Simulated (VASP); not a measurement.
# ErAs (Fm-3m) in VASP: single point with r2SCAN

Aim: the single point of ErAs with r2SCAN.

All numbers are computed with VASP 6.6.1; they aren't measurements. Logs are shortened: lines on timing, memory, paths and dates and some standing lists are left out, and cuts for length are marked.

### 1 The cell of the first run

It takes space group Fm-3m (No. 225, cubic). Conventional cell: a = 5.762 Å, b = 5.762 Å, c = 5.762 Å, α = 90.00°, β = 90.00°, γ = 90.00°. Within 3.8 Å of Er (site symmetry m-3m) lie 6 As at 2.88 Å. Within 3.8 Å of As (site symmetry m-3m) lie 6 Er at 2.88 Å.

### 2 Single point, r2SCAN, collinear spin, ferromagnetic start

POSCAR reads:

```
ErAs
1.0
    0.0000000000      2.8810510437      2.8810510437
    2.8810510437      0.0000000000      2.8810510437
    2.8810510437      2.8810510437      0.0000000000
Er As
1 1
Direct
    0.5000000000      0.5000000000      0.5000000000
    0.0000000000      0.0000000000      0.0000000000
```

INCAR.step1 reads:

```
  ALGO = Normal
  EDIFF = 1E-4
  ENCUT = 520
  GGA = PE
  ISMEAR = 0
  ISPIN = 2
  LASPH = T
  LCHARG = F
  LMAXMIX = 6
  LREAL = F
  LWAVE = T
  MAGMOM = 3 0
  NBANDS = 24
  NELM = 150
  PREC = Accurate
  SIGMA = 0.1
```

INCAR.step2 reads:

```
  ALGO = Normal
  EDIFF = 1E-6
  ENCUT = 520
  ISIF = 2
  ISMEAR = 0
  ISPIN = 2
  ISTART = 1
  LASPH = T
  LCHARG = F
  LMAXMIX = 6
  LMIXTAU = T
  LORBIT = 11
  LREAL = F
  LWAVE = F
  MAGMOM = 3 0
  METAGGA = R2SCAN
  NBANDS = 24
  NELM = 150
  PREC = Accurate
  SIGMA = 0.1
```

KPOINTS reads:

```
k-points
0
Gamma
  10 10 10
```

Potentials or basis: VASP PAW PBE potentials, release 64 (Er, As).

Started as:

```
> cat potpaw_PBE.64/Er/POTCAR potpaw_PBE.64/As/POTCAR > POTCAR
> cp INCAR.step1 INCAR
> mpirun -np 1 vasp_std > vasp.out
> cp INCAR.step2 INCAR
> mpirun -np 1 vasp_std > vasp.out
```

OUTCAR:

```text
EDIFF = 1E-6
   ENCUT = 520
   ISIF = 2
   ISMEAR = 0
   ISPIN = 2
   ISTART = 1
   LASPH = T
   LORBIT = 11
   LREAL = F
   METAGGA = R2SCAN
   NELM = 150
   PREC = Accurate

 ion  position               nearest neighbor table
   1  0.500  0.500  0.500-   2 2.88   2 2.88   2 2.88   2 2.88   2 2.88   2 2.88
   2  0.000  0.000  0.000-   1 2.88   1 2.88   1 2.88   1 2.88   1 2.88   1 2.88

  LATTYP: Found a face centered cubic cell.
 ALAT       =     5.7621020874

  Lattice vectors:

 A1 = (   0.0000000000,   2.8810510437,   2.8810510437)
 A2 = (   2.8810510437,   0.0000000000,   2.8810510437)
 A3 = (   2.8810510437,   2.8810510437,   0.0000000000)

Analysis of symmetry for initial positions (statically):
=====================================================================
 Subroutine PRICEL returns:
 Original cell was already a primitive cell.

 Routine SETGRP: Setting up the symmetry group for a
 face centered cubic supercell.

 Subroutine GETGRP returns: Found 48 space group operations
 (whereof 48 operations were pure point group operations)
 out of a pool of 48 trial point group operations.

The static configuration has the point symmetry O_h .

Analysis of symmetry for dynamics (positions and initial velocities):
=====================================================================
 Subroutine PRICEL returns:
 Original cell was already a primitive cell.

 Routine SETGRP: Setting up the symmetry group for a
 face centered cubic supercell.

 Subroutine GETGRP returns: Found 48 space group operations
 (whereof 48 operations were pure point group operations)
 out of a pool of 48 trial point group operations.

The dynamic configuration has the point symmetry O_h .

Analysis of structural, dynamic, and magnetic symmetry:
=====================================================================
 Subroutine PRICEL returns:
 Original cell was already a primitive cell.

 Routine SETGRP: Setting up the symmetry group for a
 face centered cubic supercell.

 Subroutine GETGRP returns: Found 48 space group operations
 (whereof 48 operations were pure point group operations)
 out of a pool of 48 trial point group operations.

The overall configuration has the point symmetry O_h .

 Subroutine INISYM returns: Found 48 space group operations
 (whereof 48 operations are pure point group operations),
 and found     1 'primitive' translations
[... 109 lines left out ...]
   EFERMI =   0.00;   METHOD = LEGACY
   ISMEAR =     0;   SIGMA  =   0.10  broadening in eV -4-tet -1-fermi 0-gaus
   EFERMI_NEDOS =   21; number of points for ismear=-14 and -15
   IALGO  =     38    algorithm
   IMIX   =      4    mixing-type and parameters
     AMIX     =   0.40;   BMIX     =  1.00
     AMIX_MAG =   1.60;   BMIX_MAG =  1.00
  volume/ion in A,a.u.               =      23.91       161.38
  Fermi-wavevector in a.u.,A,eV,Ry     =   1.353012  2.556823 24.907407  1.830643
  Thomas-Fermi vector in A             =   2.480303
   LORBIT       =     11    0 simple, 1 ext, 2 COOP (PROOUT), +10 PAW based schemes
   METAGGA = R2SCAN    functional components
   LHFCALC =     F    Hartree Fock is set to
   AEXX    =    0.0000 exact exchange contribution
   IVDW    =     0    specifies the selected vdW correction
   LEPSILON=     F    determine dielectric tensor
   LRPA    =     F    only Hartree local field effects (RPA)
 spin polarized calculation
 Gauss-broadening in eV      SIGMA  =   0.10
  energy-cutoff  :      520.00
  volume of cell :       47.83
 maximum number of plane-waves:      1308
   NGX = 15   NGY = 15   NGZ = 15

 number of electron      27.0000002 magnetization       2.9237929

 Free energy of the ion-electron system (eV)
  ---------------------------------------------------
  ext. energy  EPLUGINS =         0.00000000
  ---------------------------------------------------
  free energy    TOTEN  =       -53.85040984 eV

  energy without entropy =      -53.78928674  energy(sigma->0) =      -53.81984829

 E-fermi :   3.1919     XC(G=0): -11.0027

 val. band max:        3.1902562215   @ k =   0.4000   0.3000   0.0000
 cond. band min:       3.1929336044   @ k =   0.5000   0.2000   0.1000
 fundamental gap:      0.0026773829
 Fermi energy:         3.1919383593

 spin component 1

 k-point     1 :       0.0000    0.0000    0.0000
  band No.  band energies     occupation
      1     -48.4197      1.00000
      2     -21.5568      1.00000
      3     -21.5566      1.00000
      4     -21.5566      1.00000
      5      -8.2008      1.00000
      6      -1.3968      1.00000
[... 637 lines left out ...]
     23      14.8462      0.00000
     24      15.7731      0.00000

 [... further k-points ...]

 spin component 2

 k-point     1 :       0.0000    0.0000    0.0000
  band No.  band energies     occupation
      1     -46.8603      1.00000
      2     -20.5048      1.00000
      3     -20.5040      1.00000
      4     -20.5040      1.00000
      5      -8.0941      1.00000
      6       1.0587      1.00000
[... 637 lines left out ...]
     23      15.0316      0.00000
     24      16.0424      0.00000

 [... further k-points ...]
[... 5 lines left out ...]
  --------------------------------------------------------------------------------------
  -------------------------------------------------------------------------------------
  Total        0.2550333      0.2550333      0.2550333      0.0000000      0.0000000     -0.0000000
  in kB        8.5432796      8.5432796      8.5432796      0.0000000      0.0000000     -0.0000000
  external PRESSURE =       8.5432796 kB  Pullay stress =       0.0000000 kB

 VOLUME and BASIS-vectors are now :
 -----------------------------------------------------------------------------
  energy-cutoff  :      520.00
  volume of cell :       47.83
      direct lattice vectors                 reciprocal lattice vectors
     0.000000000  2.881051044  2.881051044    -0.173547776  0.173547776  0.173547776
     2.881051044  0.000000000  2.881051044     0.173547776 -0.173547776  0.173547776
     2.881051044  2.881051044  0.000000000     0.173547776  0.173547776 -0.173547776

 POSITION                                       TOTAL-FORCE (eV/Angst)
 -----------------------------------------------------------------------------------
      2.88105      2.88105      2.88105        -0.000000      0.000000      0.000000
      0.00000      0.00000      0.00000         0.000000     -0.000000     -0.000000
 -----------------------------------------------------------------------------------
    total drift:                                0.000000     -0.000000      0.000000

  FREE ENERGIE OF THE ION-ELECTRON SYSTEM (eV)
  ---------------------------------------------------
  free  energy   TOTEN  =       -53.8504098374 eV

  energy  without entropy=      -53.7892867435  energy(sigma->0) =      -53.81984829

 total charge

# of ion       s       p       d       f       tot
--------------------------------------------------
    1        2.070   5.778   0.449  11.118  19.415
    2        1.205   1.723   0.013   0.000   2.941
--------------------------------------------------
tot          3.275   7.500   0.462  11.118  22.356

 magnetization (x)

# of ion       s       p       d       f       tot
--------------------------------------------------
    1       -0.000  -0.031   0.026   2.769   2.764
    2       -0.000   0.029   0.001   0.000   0.030
--------------------------------------------------
tot         -0.000  -0.002   0.027   2.769   2.795
```

OSZICAR.step1:

```text
N       E                     dE             d eps       ncg     rms          rms(c)
DAV:   1     0.158619170668E+03    0.15862E+03   -0.99238E+03  7320   0.628E+03
DAV:   2     0.135126153859E+02   -0.14511E+03   -0.13430E+03  6288   0.639E+02
DAV:   3    -0.863496503763E+01   -0.22148E+02   -0.21456E+02  6928   0.125E+02
[... 17 lines left out ...]
DAV:  21    -0.123770817657E+02    0.12993E-01   -0.27344E-02  6720   0.478E+00    0.241E+00
DAV:  22    -0.123831619413E+02   -0.60802E-02   -0.36084E-03  8184   0.237E+00    0.196E+00
DAV:  23    -0.123799827533E+02    0.31792E-02   -0.35700E-03  7576   0.159E+00    0.123E+00
DAV:  24    -0.123780030902E+02    0.19797E-02   -0.20784E-03  5808   0.125E+00    0.722E-01
DAV:  25    -0.123772959642E+02    0.70713E-03   -0.54577E-04  5072   0.734E-01    0.511E-01
DAV:  26    -0.123773736804E+02   -0.77716E-04   -0.14383E-04  4536   0.475E-01
   1 F= -.12377374E+02 E0= -.12346957E+02  d E =-.608326E-01  mag=     2.7655
```

It took 15 min on 1 thread of Intel Xeon Platinum 8259CL at 2.50GHz (Skylake/Cascade Lake), shared host; peak memory 0.27 GiB.

Results:

```yaml
Free_energy: -53.8504 eV
Pressure: 0.9 GPa
Net_moment: 2.92 μB per cell
Site_moments: Er +2.76; As +0.03 μB
Valence_electrons_inside_the_program's_atomic_spheres: Er 19.41; As 2.94
```

Caveat: the magnetic or orbital state may not be the lowest; the PAW data sets were made with another functional, which shifts forces and pressure a little; spin-orbit coupling is left out, which moves the levels of the heavy elements; without U or exact exchange the f levels are misplaced, which can shift volumes.
